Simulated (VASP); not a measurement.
# NaAsF6 (R-3) in VASP: single point with PBEsol

Aim: the single point of NaAsF6 with PBEsol.

Everything below comes from runs of VASP 6.6.1. Logs are shortened: lines on timing, memory, paths and dates and some standing lists are left out, and cuts for length are marked.

**1. The cell of the first run**

Symmetry: R-3, No. 148, trigonal system. The conventional cell has a = 5.097 Å, b = 5.097 Å, c = 14.122 Å, α = 90.00°, β = 90.00°, γ = 120.00°. Within 3.0 Å of Na (site symmetry -3) lie 6 F at 2.28 Å. As (site symmetry -3) has 6 F at 1.74 Å within 2.3 Å. Within 2.3 Å of F (site symmetry 1) lie 1 As at 1.74 Å and 1 Na at 2.28 Å. F (site symmetry 1) has 1 As at 1.74 Å and 1 Na at 2.28 Å within 2.3 Å. F (site symmetry 1) has 1 As at 1.74 Å and 1 Na at 2.28 Å within 2.3 Å.

**2. Single point, PBEsol**

Input file INCAR:

```
SYSTEM = NaAsF6
ALGO = Normal ; EDIFF = 1E-6
ENCUT = 1350 ; GGA = PS
GGA_COMPAT = .FALSE. ; ISIF = 2
ISMEAR = 0 ; ISYM = 0
LASPH = .TRUE. ; LCHARG = .TRUE.
LELF = .TRUE. ; LREAL = Auto
LVHAR = .TRUE. ; LWAVE = .FALSE.
NBANDS = 80 ; NELM = 120
PREC = Accurate ; SIGMA = 0.1
```

Input file KPOINTS:

```
Automatic mesh
0
Gamma
  2 2 2
  0.5 0.5 0.5
```

Input file POSCAR:

```
NaAsF6
1.0
    5.0966340518      0.0000000000      0.0000000000
    0.0000000000      2.9425430418     -4.7072945667
    0.0000000000      5.8850860836      4.7072945667
Na As F
2 2 12
Direct
    0.0000000000      0.0000000000      0.5000000000
    0.5000000000      0.5000000000      0.0000000000
    0.0000000000      0.0000000000      0.0000000000
    0.5000000000      0.5000000000      0.5000000000
    0.1360293850      0.9978865950      0.2121011250
    0.6360293850      0.4978865950      0.7121011250
    0.2209408850      0.3548568650      0.5690713950
    0.7209408850      0.8548568650      0.0690713950
    0.6430297300      0.2188274800      0.4330420100
    0.1430297300      0.7188274800      0.9330420100
    0.8639706150      0.0021134050      0.7878988750
    0.3639706150      0.5021134050      0.2878988750
    0.7790591150      0.6451431350      0.4309286050
    0.2790591150      0.1451431350      0.9309286050
    0.3569702700      0.7811725200      0.5669579900
    0.8569702700      0.2811725200      0.0669579900
```

Potentials or basis: VASP PAW PBE potentials, release 64 (Na_sv, As_d, F_h).

Started as:

```console
cat potpaw_PBE.64/Na_sv/POTCAR potpaw_PBE.64/As_d/POTCAR potpaw_PBE.64/F_h/POTCAR > POTCAR
mpirun -np 1 vasp_std > vasp.out
```

OUTCAR:

```text
SYSTEM = NaAsF6
   EDIFF = 1E-6
   ENCUT = 1350
   GGA = PS
   ISIF = 2
   ISMEAR = 0
   ISYM = 0
   LASPH = .TRUE.
   LREAL = Auto
   NELM = 120
   PREC = Accurate

 ion  position               nearest neighbor table
   1  0.000  0.000  0.500-
   2  0.500  0.500  0.000-
   3  0.000  0.000  0.000-   8 1.74  14 1.74  10 1.74  16 1.74   5 1.74  11 1.74
   4  0.500  0.500  0.500-   7 1.74  13 1.74   9 1.74  15 1.74   6 1.74  12 1.74
   5  0.136  0.998  0.212-   3 1.74
   6  0.636  0.498  0.712-   4 1.74
   7  0.221  0.355  0.569-   4 1.74
   8  0.721  0.855  0.069-   3 1.74
   9  0.643  0.219  0.433-   4 1.74
  10  0.143  0.719  0.933-   3 1.74
  11  0.864  0.002  0.788-   3 1.74
  12  0.364  0.502  0.288-   4 1.74
  13  0.779  0.645  0.431-   4 1.74
  14  0.279  0.145  0.931-   3 1.74
  15  0.357  0.781  0.567-   4 1.74
  16  0.857  0.281  0.067-   3 1.74

IMPORTANT INFORMATION: All symmetrisations will be switched off!
NOSYMM: (Re-)initialisation of all symmetry stuff for point group C_1.

----------------------------------------------------------------------------------------

                                     Primitive cell

  volume of cell :     211.7868

  direct lattice vectors                    reciprocal lattice vectors
     5.096634052  0.000000000  0.000000000     0.196207927  0.000000000  0.000000000
     0.000000000  2.942543042 -4.707294567     0.000000000  0.113280699 -0.141624166
     0.000000000  5.885086084  4.707294567     0.000000000  0.113280699  0.070812083

  length of vectors
     5.096634052  5.551322517  7.536103791     0.196207927  0.181355786  0.133592170

  position of ions in fractional coordinates (direct lattice)
     0.000000000  0.000000000  0.500000000
     0.500000000  0.500000000  0.000000000
     0.000000000  0.000000000  0.000000000
     0.500000000  0.500000000  0.500000000
     0.136029385  0.997886595  0.212101125
     0.636029385  0.497886595  0.712101125
[... 8 lines left out ...]
     0.356970270  0.781172520  0.566957990
     0.856970270  0.281172520  0.066957990

  ion indices of the primitive-cell ions
   primitive index   ion index
                 1           1
                 2           2
                 3           3
                 4           4
                 5           5
                 6           6
[... 8 lines left out ...]
                15          15
                16          16

----------------------------------------------------------------------------------------

 KPOINTS: Automatic mesh

Automatic generation of k-mesh.
[... 51 lines left out ...]
   ISIF   =      2    stress and relaxation
   ISYM   =      0    0-nonsym 1-usesym 2-fastsym
   POTIM  = 0.5000    time-step for ionic-motion
   TEBEG  =    0.0;   TEEND  =   0.0 temperature during run
   PSTRESS=    0.0 pullay stress
   NELECT =     132.0000    total number of electrons
   NUPDOWN=      -1.0000    fix difference up-down
   EMIN   =  10.00;   EMAX   =-10.00  energy-range for DOS
   EFERMI =   0.00;   METHOD = LEGACY
   ISMEAR =     0;   SIGMA  =   0.10  broadening in eV -4-tet -1-fermi 0-gaus
   EFERMI_NEDOS =   21; number of points for ismear=-14 and -15
   IALGO  =     38    algorithm
   IMIX   =      4    mixing-type and parameters
     AMIX     =   0.40;   BMIX     =  1.00
     AMIX_MAG =   1.60;   BMIX_MAG =  1.00
  volume/ion in A,a.u.               =      13.24        89.33
  Fermi-wavevector in a.u.,A,eV,Ry     =   1.398406  2.642604 26.606715  1.955538
  Thomas-Fermi vector in A             =   2.521567
   LORBIT       =      0    0 simple, 1 ext, 2 COOP (PROOUT), +10 PAW based schemes
   GGA     = PS    functional components
   LHFCALC =     F    Hartree Fock is set to
   AEXX    =    0.0000 exact exchange contribution
   IVDW    =     0    specifies the selected vdW correction
   LEPSILON=     F    determine dielectric tensor
   LRPA    =     F    only Hartree local field effects (RPA)
 non-spin polarized calculation
 Gauss-broadening in eV      SIGMA  =   0.10
  energy-cutoff  :     1350.00
  volume of cell :      211.79
 maximum number of plane-waves:     23854
 NGX is ok and might be reduce to    64
   NGX = 31   NGY = 33   NGZ = 45

 number of electron     131.9999995 magnetization

 Free energy of the ion-electron system (eV)
  ---------------------------------------------------
  ext. energy  EPLUGINS =         0.00000000
  ---------------------------------------------------
  free energy    TOTEN  =       -75.15718778 eV

  energy without entropy =      -75.15718778  energy(sigma->0) =      -75.15718778

 E-fermi :  -2.3812     XC(G=0):  -9.0657

 val. band max:       -2.8776379511   @ k =   0.2500   0.2500  -0.2500
 cond. band min:       3.4449544906   @ k =   0.2500   0.2500  -0.2500
 fundamental gap:      6.3225924417
 Fermi energy:        -2.3811978600

 k-point     1 :       0.2500    0.2500    0.2500
  band No.  band energies     occupation
      1     -49.0667      2.00000
      2     -49.0666      2.00000
      3     -37.4331      2.00000
      4     -37.4331      2.00000
      5     -37.4331      2.00000
      6     -37.4330      2.00000
[... 313 lines left out ...]
     77      10.4908      0.00000
     78      11.3273      0.00000
 [bands above 78 left out]

------------------------ aborting loop because EDIFF is reached ----------------------------------------

  FORCE on cell =-STRESS in cart. coord.  units (eV):
  Direction    XX          YY          ZZ          XY          YZ          ZX
  --------------------------------------------------------------------------------------
  -------------------------------------------------------------------------------------
  Total        1.9809312      1.9982107      2.0020514      0.0120966      0.0408502     -0.0317959
  in kB       14.9858390     15.1165593     15.1456145      0.0915115      0.3090334     -0.2405374
  external PRESSURE =      15.0826709 kB  Pullay stress =       0.0000000 kB

 VOLUME and BASIS-vectors are now :
 -----------------------------------------------------------------------------
  energy-cutoff  :     1350.00
  volume of cell :      211.79
      direct lattice vectors                 reciprocal lattice vectors
     5.096634052  0.000000000  0.000000000     0.196207927  0.000000000  0.000000000
     0.000000000  2.942543042 -4.707294567     0.000000000  0.113280699 -0.141624166
     0.000000000  5.885086084  4.707294567     0.000000000  0.113280699  0.070812083

 POSITION                                       TOTAL-FORCE (eV/Angst)
 -----------------------------------------------------------------------------------
      0.00000      2.94254      2.35365         0.000052     -0.000042      0.000017
      2.54832      1.47127     -2.35365         0.000015      0.000018     -0.000007
      0.00000      0.00000      0.00000        -0.000055     -0.000042      0.000014
      2.54832      4.41381      0.00000        -0.000023     -0.000005      0.000011
      0.69329      4.18456     -3.69892         0.051976      0.057772      0.046411
      3.24161      5.65583      1.00837         0.051959      0.057737      0.046396
[... 8 lines left out ...]
      1.81935      5.63523     -1.00837        -0.011347      0.088165     -0.042446
      4.36766      1.22142     -1.00837        -0.011234      0.087987     -0.042282
 -----------------------------------------------------------------------------------
    total drift:                                0.000044      0.000045      0.000044

  FREE ENERGIE OF THE ION-ELECTRON SYSTEM (eV)
  ---------------------------------------------------
  free  energy   TOTEN  =       -75.1571877800 eV

  energy  without entropy=      -75.1571877800  energy(sigma->0) =      -75.15718778
```

OSZICAR:

```text
N       E                     dE             d eps       ncg     rms          rms(c)
DAV:   1     0.348835702434E+04    0.34884E+04   -0.10544E+05   992   0.840E+03
DAV:   2     0.928068554474E+03   -0.25603E+04   -0.23564E+04   880   0.241E+03
DAV:   3     0.448964979926E+02   -0.88317E+03   -0.84546E+03   816   0.551E+02
DAV:   4    -0.735229428441E+02   -0.11842E+03   -0.11669E+03   760   0.177E+02
DAV:   5    -0.818798081032E+02   -0.83569E+01   -0.83080E+01   944   0.526E+01    0.204E+01
DAV:   6    -0.752927838190E+02    0.65870E+01   -0.21355E+01  1016   0.420E+01    0.918E+00
DAV:   7    -0.752196518445E+02    0.73132E-01   -0.24852E+00   904   0.730E+00    0.422E+00
DAV:   8    -0.751571017855E+02    0.62550E-01   -0.29894E-01   928   0.374E+00    0.990E-01
DAV:   9    -0.751557370600E+02    0.13647E-02   -0.41034E-02   968   0.129E+00    0.317E-01
DAV:  10    -0.751570341154E+02   -0.12971E-02   -0.71543E-03   896   0.757E-01    0.106E-01
DAV:  11    -0.751571456075E+02   -0.11149E-03   -0.83956E-04  1032   0.229E-01    0.765E-02
DAV:  12    -0.751571852111E+02   -0.39604E-04   -0.30372E-04   968   0.114E-01    0.204E-02
DAV:  13    -0.751571862903E+02   -0.10791E-05   -0.34862E-05   920   0.387E-02    0.866E-03
DAV:  14    -0.751571876852E+02   -0.13950E-05   -0.75265E-06   760   0.157E-02    0.273E-03
DAV:  15    -0.751571877800E+02   -0.94769E-07   -0.73773E-07   464   0.902E-03
   1 F= -.75157188E+02 E0= -.75157188E+02  d E =-.139081E-11
```

stdout:

```text
POSCAR found type information on POSCAR NaAsF
 POSCAR found :  3 types and      16 ions
 scaLAPACK will be used
 -----------------------------------------------------------------------------
|                                                                             |
|                                                                             |
|     You enforced a specific xc type in the INCAR file but a different       |
|     I HOPE YOU KNOW WHAT YOU ARE DOING!                                     |
|                                                                             |
 -----------------------------------------------------------------------------

 LDA part: xc-table for (Slater+PW92), standard interpolation
 POSCAR, INCAR and KPOINTS ok, starting setup
 FFT: planning ... GRIDC
 FFT: planning ... GRID_SOFT
 FFT: planning ... GRID
 WAVECAR not read
 entering main loop
```

Run time: 8 min. Hardware: 1 thread of Intel Xeon Platinum 8259CL at 2.50GHz (Skylake/Cascade Lake), shared host; peak memory 0.85 GiB.

What came out:

```yaml
Free_energy: -75.1572 eV
Pressure: 1.5 GPa
Largest_force: 0.104 eV/Å
Band_gap_on_the_k_mesh: 6.32 eV
```

Forces in eV/Å, atoms in the order of the input:
```
Na   0.000  0.000  0.000
Na   0.000  0.000  0.000
As   0.000  0.000  0.000
As   0.000  0.000  0.000
F    0.052  0.058  0.046
F    0.052  0.058  0.046
F   -0.083  0.039  0.049
F   -0.082  0.039  0.049
F    0.011 -0.088  0.042
F    0.011 -0.088  0.042
F   -0.052 -0.058 -0.046
F   -0.052 -0.058 -0.046
F    0.083 -0.039 -0.049
F    0.082 -0.039 -0.049
F   -0.011  0.088 -0.042
F   -0.011  0.088 -0.042
```

Levels at points of the mesh, in eV from the valence-band top:
| k point | band 63 | band 64 | band 65 | band 66 | band 67 | band 68 | band 69 | band 70 |
| --- | --- | --- | --- | --- | --- | --- | --- | --- |
| (0.25, 0.25, 0.25) | -0.04 | -0.03 | -0.02 | -0.01 | 6.35 | 6.65 | 10.47 | 10.82 |

Caveat: the k points lie up to 0.62 Å⁻¹ apart; the PAW data sets were made with another functional, which shifts forces and pressure a little; a shifted mesh leaves out Γ, where band edges can lie.
